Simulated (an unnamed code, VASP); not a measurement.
# Al2O3 (glassy Al2O3): VASP beside the unnamed code

Aim: how closely do two programs agree when they are given the same cell, functional and k mesh? Of the first pair: The structure shown is the start of the unnamed-code relaxation below; VASP solves that cell, so the two are compared at the walk's first step.

Method: plane waves, with VASP 6.6.1 beside it; PBE, in the unnamed code.

## 1. The starting structure

The cell holds 200 atoms: 80 Al and 120 O. Cell: a = 13.161 Å, b = 13.270 Å, c = 13.202 Å, α = 89.6°, β = 89.4°, γ = 89.6°. As first built, before any earlier steps moved the atoms or strained the cell (in the runner's words): 200 atoms (80 Al, 120 O) placed at random at 3.05 g/cm^3, melted at 4500 K for 20 ps at fixed volume with the Morse and Coulomb pair potential with partial charges (Pedone, Malavasi, Menziani, Cormack and Segre, J. Phys. Chem. B 110, 11780 (2006)). Quenched from 4500 K to 300 K at 20 K/ps and fixed volume, held 5 ps. The density is a measured one.

## 2. The unnamed code: relaxation, PBE

The unnamed code runs on its default PAW (the set named soft_2) files.

The two programs are compared at the cell with which this relaxation starts, whose forces are those of its first step.

input.yaml reads:

```yaml
crystal:
  lattice:
    - [13.16033, 0.05152, 0.07048]
    - [0.05152, 13.26983, 0.04854]
    - [0.07048, 0.04854, 13.20137]
  atoms:
    - { symbol: Al, position: [0.13166, 0.64664, 0.49614] }
    - { symbol: Al, position: [0.39011, 0.05298, 0.30062] }
    - { symbol: Al, position: [0.76917, 0.16539, 0.75046] }
    - { symbol: Al, position: [0.44606, 0.57642, 0.71709] }
    - { symbol: Al, position: [0.926, 0.59566, 0.44105] }
    - { symbol: Al, position: [0.08799, 0.24075, 0.3762] }
    - { symbol: Al, position: [0.38687, 0.89181, 0.49372] }
    - { symbol: Al, position: [0.94366, 0.85938, 0.7305] }
    - { symbol: Al, position: [0.24098, 0.13382, 0.95787] }
    - { symbol: Al, position: [0.21836, 0.44893, 0.41307] }
    - { symbol: Al, position: [0.63317, 0.77987, 0.18914] }
    - { symbol: Al, position: [0.52906, 0.75627, 0.54268] }
    - { symbol: Al, position: [0.26685, 0.43231, 0.65245] }
    - { symbol: Al, position: [0.94732, 0.20491, 0.9875] }
    - { symbol: Al, position: [0.46094, 0.89279, 0.12661] }
    - { symbol: Al, position: [0.86907, 0.09988, 0.17746] }
    - { symbol: Al, position: [0.67398, 0.53976, 0.77709] }
    - { symbol: Al, position: [0.50298, 0.62154, 0.10974] }
    - { symbol: Al, position: [0.81182, 0.379, 0.87421] }
    - { symbol: Al, position: [0.34357, 0.29781, 0.23916] }
    - { symbol: Al, position: [0.82184, 0.50046, 0.26024] }
    - { symbol: Al, position: [0.48373, 0.69197, 0.31853] }
    - { symbol: Al, position: [0.85879, 0.71702, 0.23096] }
    - { symbol: Al, position: [0.47296, 0.17432, 0.56102] }
    - { symbol: Al, position: [0.09334, 0.62323, 0.72724] }
    - { symbol: Al, position: [0.85431, 0.57265, 0.03931] }
    - { symbol: Al, position: [0.74266, 0.7602, 0.6459] }
    - { symbol: Al, position: [0.15899, 0.87514, 0.43596] }
    - { symbol: Al, position: [0.84398, 0.54516, 0.66758] }
    - { symbol: Al, position: [0.23665, 0.66696, 0.30736] }
[... 164 atom lines left out ...]
    - { symbol: O, position: [0.44795, 0.2929, 0.13844] }
    - { symbol: O, position: [0.6668, 0.37114, 0.88722] }
    - { symbol: O, position: [0.63998, 0.58576, 0.89843] }
    - { symbol: O, position: [0.39486, 0.48495, 0.62276] }
    - { symbol: O, position: [0.84744, 0.26814, 0.79008] }
    - { symbol: O, position: [0.08465, 0.04983, 0.45811] }
kpoints:
  mp_grid: { grid: [1, 1, 1] }
hamiltonian:
  xc: pbe
scf:
  occupations: { method: fermi_dirac, width: 0.05 }
output:
  forces: true
  eigenvalues: true
  stress: true
relax:
  f_tol: 0.05
  max_steps: 70
```

On the command line:

```console
$ dft run input.yaml --threads 4 --pin off --max-ram 8192MiB --backend cpu --events-out ev --progress --plain --runs-dir out
```

Numbers of over 12 decimals in the logs are rounded to 6 here.

The program printed:

```text
Warning: output.stress: scf.convergence.dr2_threshold = 1e-7 eV (the SCF's general default) is looser than the 1.08e-8 eV advised for a printed stress (1e-10 eV for each atom of the cell: 200, of which 108 are counted). What an SCF threshold leaves in a stress goes as its square root, and in the free energy as the threshold itself, and one threshold admits the most on a small cell: [figures from the program's tests c [...]
Engine: dft, aarch64-unknown-linux-gnu
Pseudopotentials: kind: paw
Pseudopotential: Al, paw, valence charge 3, recommended cutoff 420 eV (normal), Al.paw
Pseudopotential: O, paw, valence charge 6, recommended cutoff 420 eV (normal), O.paw
Functional definition: PBE
  parameter kappa = 0.804
  parameter beta = 0.066725
  exchange = pbe_x(kappa = kappa, mu = beta*pi^2/3)
  correlation = pbe_c(beta = beta)
Crystal: 200 atoms, lattice volume = 2305.294 Å³
Basis set: ecut = 420 eV, 44985 PW (Γ), exchange–correlation on 180×180×180 points (8 copies of the dense FFT grid, shifted against one another)
Bands: 680, of which v1, the nominal top of the filled ones, is band 480 counted from 1 (479 counted from 0)
Symmetry: 1 space group operations
Space group: P1 (ITA 1), of the structure as read, at distance tolerance 1.3e-4 Å
k-points: 1
Non-local potential: Al, projectors of the file, l = 0: 2, l = 1: 2, l = 2: 1
Non-local potential: O, projectors of the file, l = 0: 2, l = 1: 2, l = 2: 1
PAW form: soft (Blöchl's): semilocal exchange-correlation on the pseudo side does not see the compensation charge
PAW one-centre angular grid: Al, 110 points (default); XC on 64 Gauss nodes
PAW one-centre angular grid: O, 110 points (default); XC on 64 Gauss nodes
Initial density: superposition of atomic densities (neutral atoms: chi_scale 0, normalization atom), corrected by the library's trained network
Initial wavefunctions: pseudopotential atomic-orbital guess
Functional: x = pbe(κ = 0.804, μ = 0.219515), c = pbe(β = 0.066725)
SCF iter   1: F=—  HF=-111363.251461 eV  |F-HF|=—  |Δ(HF+E_count)|=         —  Δρ=2.37e-3  dr2=2.91e-1  ethr=1.77e-3  ⟨swp⟩=6.0  Hψ=3008  notcnv=0  defer=83
preconditioner: auto → Resta (q_TF=auto, 2.358 Å⁻¹)  ε∞=3.5  [insulator: Δε(μ)=2.971 eV  Ē_g=15.210 eV  σ=0.050 eV  W_gap=1.00  n_scr=484 (ndim 8)  ℏωp=24.0 eV  f_vac=0.040  D(μ)=0.00/eV (n_scr^D=0)  ε∞_Penn≈3.5]
SCF iter   2: F=—  HF=-111363.220068 eV  |F-HF|=—  |Δ(HF+E_count)|=   3.14e-2  Δρ=1.32e-3  dr2=7.13e-2  ethr=3.03e-5  ⟨swp⟩=3.0  Hψ=1263  notcnv=0  defer=176
SCF iter   3: F=—  HF=-111363.216789 eV  |F-HF|=—  |Δ(HF+E_count)|=   3.28e-3  Δρ=6.47e-4  dr2=1.78e-2  ethr=7.42e-6  ⟨swp⟩=2.0  Hψ=858  notcnv=0  defer=176
SCF iter   4: F=—  HF=-111363.214413 eV  |F-HF|=—  |Δ(HF+E_count)|=   2.38e-3  Δρ=2.11e-4  dr2=1.02e-3  ethr=1.85e-6  ⟨swp⟩=2.0  Hψ=868  notcnv=0  defer=193
SCF iter   5: F=—  HF=-111363.214663 eV  |F-HF|=—  |Δ(HF+E_count)|=   2.50e-4  Δρ=1.41e-4  dr2=3.60e-4  ethr=1.07e-7  ⟨swp⟩=2.0  Hψ=882  notcnv=0  defer=193
SCF iter   6: F=-111363.214615 eV  HF=-111363.214609 eV  |F-HF|=6.30e-6  |Δ(HF+E_count)|=   5.41e-5  Δρ=2.88e-5  dr2=1.93e-5  ethr=6.51e-9  ⟨swp⟩=13.0  Hψ=3993  notcnv=0
SCF 1 converged in 6 iterations: F = -111363.214615 eV  dr2 = 1.93e-5
  greatest PAW one-centre occupation: 0.862 electrons in one spin orbital (limit 2), on the O atom at site 131 (counted from 0), in its partial waves of l = 0
relax step   1: F+E_penalty+E_count = -111363.21461525 eV  Δ(F+E_penalty+E_count) = +0.000e0 eV  max|allowed force component| = 2.811e-1 eV/Å  Δτ_max = 0.0000 Å  (6 SCF iters, dr2 threshold 6.25e-5 eV, accepted)
Initial density: handed on by an earlier stage of this run
Initial wavefunctions: those handed on with the density
iter 1 solved again at ethr=6.60e-6 eV; its pass at ethr=3.10e-3 eV (dr2=6.34e-2 eV) is discarded
SCF iter   1: F=—  HF=-111363.397462 eV  |F-HF|=—  |Δ(HF+E_count)|=         —  Δρ=1.87e-3  dr2=6.80e-2  ethr=6.60e-6  ⟨swp⟩=3.0  Hψ=1901  notcnv=0  defer=193
[...]
- { symbol: O, position: [0.409472, 0.185765, 0.314246] }
    - { symbol: O, position: [0.564073, 0.157234, 0.455495] }
    - { symbol: O, position: [0.480451, 0.149388, 0.878548] }
    - { symbol: O, position: [0.197787, 0.743738, 0.207098] }
    - { symbol: O, position: [0.940314, 0.516685, 0.325183] }
    - { symbol: O, position: [0.444955, 0.304350, 0.545598] }
    - { symbol: O, position: [0.027897, 0.741752, 0.963030] }
    - { symbol: O, position: [0.747333, 0.638538, 0.695909] }
    - { symbol: O, position: [0.282820, 0.561650, 0.467406] }
    - { symbol: O, position: [0.542111, 0.580313, 0.231342] }
    - { symbol: O, position: [0.232107, 0.262961, 0.183323] }
    - { symbol: O, position: [0.170187, 0.546928, 0.314303] }
    - { symbol: O, position: [0.817837, 0.693158, 0.973633] }
    - { symbol: O, position: [0.181094, 0.743148, 0.413845] }
    - { symbol: O, position: [0.356191, 0.994222, 0.747005] }
    - { symbol: O, position: [0.269267, 0.255760, 0.916581] }
    - { symbol: O, position: [0.823175, 0.671810, 0.357639] }
    - { symbol: O, position: [0.972886, 0.567867, 0.686096] }
    - { symbol: O, position: [0.919608, 0.341213, 0.954184] }
    - { symbol: O, position: [0.498902, 0.878913, 0.595031] }
    - { symbol: O, position: [0.511543, 0.304049, 0.740402] }
    - { symbol: O, position: [0.893160, 0.890307, 0.045001] }
    - { symbol: O, position: [0.958018, 0.080209, 0.079038] }
    - { symbol: O, position: [0.809177, 0.196741, 0.039496] }
[...]
- { symbol: O, position: [0.965495, 0.221853, 0.437262] }
    - { symbol: O, position: [0.186236, 0.609984, 0.059667] }
    - { symbol: O, position: [0.449008, 0.295106, 0.140852] }
    - { symbol: O, position: [0.665552, 0.372869, 0.887356] }
    - { symbol: O, position: [0.641868, 0.591041, 0.891328] }
    - { symbol: O, position: [0.396150, 0.485084, 0.624380] }
    - { symbol: O, position: [0.848627, 0.269507, 0.790693] }
    - { symbol: O, position: [0.085002, 0.047963, 0.462127] }
```

Elapsed: 12 min, on 4 threads of Arm Neoverse V1, shared host; peak memory 3.7 GiB.

## 3. VASP: single point, PBE, start cell, pair 1

The same cell, functional, mesh and smearing now go to VASP, with its own data sets.

Lines of VASP's logs that name or quote its potential files are left out.

INCAR reads:

```
SYSTEM = Al2O3
PREC = Accurate
ENCUT = 520
EDIFF = 1E-06
NELM = 120
ISMEAR = -1
SIGMA = 0.05
LREAL = Auto
ALGO = Normal
GGA = PE
NBANDS = 620
LORBIT = 11
LWAVE = .FALSE.
LCHARG = .FALSE.
ISIF = 2
LASPH = .TRUE.
GGA_COMPAT = .FALSE.
EFERMI = MIDGAP
```

POSCAR reads:

```
Al2O3
1.0
   13.1603300000      0.0515200000      0.0704800000
    0.0515200000     13.2698300000      0.0485400000
    0.0704800000      0.0485400000     13.2013700000
Al O
80 120
Direct
    0.1316621250      0.6466423545      0.4961403577
    0.3901104816      0.0529780167      0.3006228490
    0.7691666325      0.1653936298      0.7504570305
    0.4460573718      0.5764212150      0.7170909073
    0.9259970460      0.5956582879      0.4410468364
    0.0879903646      0.2407495911      0.3761967473
    0.3868715004      0.8918127318      0.4937172965
    0.9436571301      0.8593798416      0.7304981792
    0.2409813970      0.1338215743      0.9578717915
    0.2183575863      0.4489281092      0.4130722180
    0.6331673001      0.7798666840      0.1891409482
    0.5290588359      0.7562720294      0.5426787136
    0.2668506674      0.4323101370      0.6524480437
    0.9473199915      0.2049130020      0.9875025403
    0.4609367780      0.8927926783      0.1266063310
    0.8690699095      0.0998815860      0.1774588320
    0.6739817233      0.5397624798      0.7770934151
    0.5029770431      0.6215422490      0.1097371346
    0.8118230780      0.3789981229      0.8742112478
    0.3435704786      0.2978101799      0.2391592272
    0.8218391765      0.5004605894      0.2602369616
    0.4837264576      0.6919694538      0.3185289680
    0.8587916211      0.7170208158      0.2309584669
    0.4729576292      0.1743203504      0.5610178668
    0.0933437956      0.6232326020      0.7272403863
    0.8543118768      0.5726507104      0.0393134677
    0.7426570346      0.7601971050      0.6458994456
    0.1589919196      0.8751390990      0.4359634642
    0.8439805292      0.5451625116      0.6675787486
    0.2366487362      0.6669632316      0.3073579940
[... 164 atom lines left out ...]
    0.4479486905      0.2928976299      0.1384410349
    0.6668030136      0.3711412101      0.8872176546
    0.6399763991      0.5857587316      0.8984265826
    0.3948626605      0.4849517845      0.6227634344
    0.8474407879      0.2681412874      0.7900813927
    0.0846517608      0.0498274621      0.4581126897
```

KPOINTS reads:

```
Automatic mesh
0
Gamma
1 1 1
0 0 0
```

Potentials, in the order of the species: Al and O (PBE family, release 64).

On the command line:

```console
$ export OMP_NUM_THREADS=3
$ mpirun -np 1 vasp_gam
```

The program printed:

```text
[banner, memory and clock lines left out]
running    1 mpi-ranks, on    1 nodes
[...]
Offloading initialized ...    1 GPUs detected
[...]
LDA part: xc-table for (Slater+PW92), standard interpolation
 POSCAR, INCAR and KPOINTS ok, starting setup
[...]
entering main loop
       N       E                     dE             d eps       ncg     rms          rms(c)
DAV:   1     0.810321486051E+04    0.81032E+04   -0.55674E+05  1256   0.152E+03
DAV:   2    -0.928420261623E+03   -0.90316E+04   -0.87091E+04  1540   0.358E+02
DAV:   3    -0.166286462540E+04   -0.73444E+03   -0.72884E+03  1456   0.107E+02
DAV:   4    -0.167673703584E+04   -0.13872E+02   -0.13809E+02  1464   0.162E+01
[...]
DAV:  17    -0.146724757030E+04    0.20899E-05   -0.62681E-05  1464   0.135E-02    0.105E-02
DAV:  18    -0.146724756991E+04    0.39511E-06   -0.12157E-05  1432   0.631E-03    0.630E-03
DAV:  19    -0.146724756987E+04    0.41480E-07   -0.60188E-06  1416   0.492E-03
   1 F= -.14672476E+04 E0= -.14672476E+04  d E =-.481552E-11
```

OUTCAR, selected parts (step 3):

```text
  FREE ENERGIE OF THE ION-ELECTRON SYSTEM (eV)
  ---------------------------------------------------
  free  energy   TOTEN  =     -1467.2475698676 eV

  energy  without entropy=    -1467.2475698676  energy(sigma->0) =    -1467.24756987
```

The run ends at a pressure of -5.00 GPa, with forces up to 0.29 eV/Å.

## 4. Differences

Known differences besides the potentials themselves: the cutoff is 420 eV in the unnamed code and 520 eV in VASP (PREC = Accurate, projectors in real space). Total energies have different zeros and are not compared.

Forces on 10 of the 200 atoms, those with the largest forces and the largest differences (eV/Å; atoms numbered as in POSCAR):

```csv
atom,"unnamed code x, y, z","VASP x, y, z"
Al12,"-0.154, 0.063, -0.008","-0.134, 0.047, 0.003"
Al30,"0.131, 0.027, -0.063","0.091, 0.022, -0.058"
Al53,"0.108, 0.077, -0.015","0.079, 0.077, -0.010"
O85,"0.187, 0.193, -0.083","0.185, 0.198, -0.078"
O137,"0.068, -0.250, 0.097","0.068, -0.239, 0.086"
O142,"0.136, -0.209, 0.110","0.153, -0.203, 0.111"
O145,"-0.281, -0.048, 0.076","-0.268, -0.038, 0.071"
O153,"0.258, -0.054, -0.162","0.245, -0.053, -0.152"
O170,"-0.248, 0.068, -0.026","-0.256, 0.069, -0.020"
O194,"-0.150, -0.182, -0.136","-0.140, -0.170, -0.131"
```

The forces differ by 7.7 meV/Å r.m.s., which is 9.5 % of the r.m.s. force of 0.081 eV/Å (both taken over all components).

## 5. The unnamed code: relaxation, PBE

This run makes the geometry at which the two programs are then compared.

The structure compared here is the end of the unnamed-code relaxation.

This is the run of step 2 again, met here at its other cell.

## 6. VASP: single point, PBE, relaxed atoms in a fixed cell, pair 2

The same cell, functional, mesh and smearing now go to VASP, with its own data sets.

INCAR: that of step 3 with these lines changed.

```diff
@@ -2,3 +2,3 @@
 PREC = Accurate
-ENCUT = 520
+ENCUT = 600
 EDIFF = 1E-06
```

POSCAR reads:

```
Al2O3
1.0
   13.1603300000      0.0515200000      0.0704800000
    0.0515200000     13.2698300000      0.0485400000
    0.0704800000      0.0485400000     13.2013700000
Al O
80 120
Direct
    0.1060400000      0.6649700000      0.4979200000
    0.3931200000      0.0485000000      0.3003100000
    0.7696200000      0.1670900000      0.7519300000
    0.4482500000      0.5776400000      0.7145200000
    0.9186300000      0.5969500000      0.4369200000
    0.0880900000      0.2433600000      0.3790100000
    0.3877100000      0.8906200000      0.4956100000
    0.9445800000      0.8624100000      0.7326700000
    0.2420500000      0.1335700000      0.9601300000
    0.2268100000      0.4506500000      0.4086400000
    0.6347000000      0.7781700000      0.1858400000
    0.5309900000      0.7570700000      0.5411700000
    0.2673200000      0.4335400000      0.6515800000
    0.9462200000      0.2027400000      0.9927800000
    0.4602700000      0.8900500000      0.1255200000
    0.8694300000      0.0979800000      0.1799100000
    0.6760600000      0.5444600000      0.7702900000
    0.5032700000      0.6230100000      0.1081600000
    0.8104500000      0.3803800000      0.8748800000
    0.3447700000      0.2885300000      0.2410700000
    0.8236700000      0.4974600000      0.2566500000
    0.4861400000      0.6910500000      0.3174500000
    0.8601300000      0.7161200000      0.2289800000
    0.4718700000      0.1734700000      0.5592800000
    0.0930300000      0.6198500000      0.7249600000
    0.8536200000      0.5736100000      0.0369800000
    0.7435700000      0.7629500000      0.6448600000
    0.1582700000      0.8777100000      0.4370600000
    0.8453300000      0.5417600000      0.6633400000
    0.2389100000      0.6640800000      0.3131600000
[... 164 atom lines left out ...]
    0.4490100000      0.2951100000      0.1408500000
    0.6655500000      0.3728700000      0.8873600000
    0.6418700000      0.5910400000      0.8913300000
    0.3961500000      0.4850800000      0.6243800000
    0.8486300000      0.2695100000      0.7906900000
    0.0850000000      0.0479600000      0.4621300000
```

KPOINTS is that of step 3.

The program printed:

```text
[... set-up lines as in an earlier step ...]
 entering main loop
       N       E                     dE             d eps       ncg     rms          rms(c)
DAV:   1     0.880320988030E+04    0.88032E+04   -0.60253E+05  1248   0.170E+03
DAV:   2    -0.862574629675E+03   -0.96658E+04   -0.93160E+04  1540   0.377E+02
DAV:   3    -0.166522635899E+04   -0.80265E+03   -0.79667E+03  1456   0.113E+02
DAV:   4    -0.168066780868E+04   -0.15441E+02   -0.15372E+02  1456   0.172E+01
[...]
DAV:  17    -0.146798935036E+04    0.24178E-05   -0.78938E-05  1464   0.150E-02    0.104E-02
DAV:  18    -0.146798935021E+04    0.14270E-06   -0.11538E-05  1432   0.592E-03    0.691E-03
DAV:  19    -0.146798935017E+04    0.41542E-07   -0.70395E-06  1424   0.544E-03
   1 F= -.14679894E+04 E0= -.14679894E+04  d E =-.199136E-10
```

Hardware: 1 × NVIDIA H100 80GB HBM3 (shared with other runs) with 1 MPI rank × 3 threads of AMD EPYC 7R13 (Zen 3), shared host.

From OUTCAR (step 6):

```text
  FREE ENERGIE OF THE ION-ELECTRON SYSTEM (eV)
  ---------------------------------------------------
  free  energy   TOTEN  =     -1467.9893501730 eV

  energy  without entropy=    -1467.9893501730  energy(sigma->0) =    -1467.98935017
```

The run ends at a pressure of -3.21 GPa, with forces up to 0.046 eV/Å.

## 7. Side by side

What differs besides the data sets and the points named for the pairs above, as far as they apply: the cutoff is 420 eV in the unnamed code and 600 eV in VASP (PREC = Accurate, projectors in real space). Total energies have different zeros and are not compared.

The two programs side by side:

```csv
quantity,unnamed code,VASP,difference
pressure (GPa),-2.87,-3.21,+0.33
gap on the k mesh (eV),2.653,2.634,+0.019
```

The largest component of a force difference here is 42 meV/Å. A gap on the mesh is an upper bound, since the band edges may lie between its points.

## 8. Summary of results

| Item | Value |
| --- | --- |
| r.m.s. force difference (single point, PBE, start cell, pair 1) | 7.7 meV/Å |
| difference in gap on the k mesh (single point, PBE, relaxed atoms in a fixed cell, pair 2) | 0.019 eV |
| r.m.s. force difference (single point, PBE, relaxed atoms in a fixed cell, pair 2) | 8.2 meV/Å |

What this shows: The r.m.s. force difference is 8.2 meV/Å (single point, PBE, relaxed atoms in a fixed cell, pair 2), within the 12 meV/Å picked in this series as the mark of a large difference. Such differences can come from data sets, numerical settings and the points named under the comparisons, not from the functional's error against experiment.

[Lines on the potential files, build, host, timing and source positions are cut from VASP's logs without a mark.]

[Logs are printed without paths, hosts, clocks, repeated set-up lines and the standing remarks that a program may print on its own settings, such as how far it seeks lower states.]

[Hosts, paths, dates, database ids (printed as entryN), source tags and the programs' standing remarks are cut or masked in the printed files.]

[VASP runs that did not converge can be left out without a line of their own.]
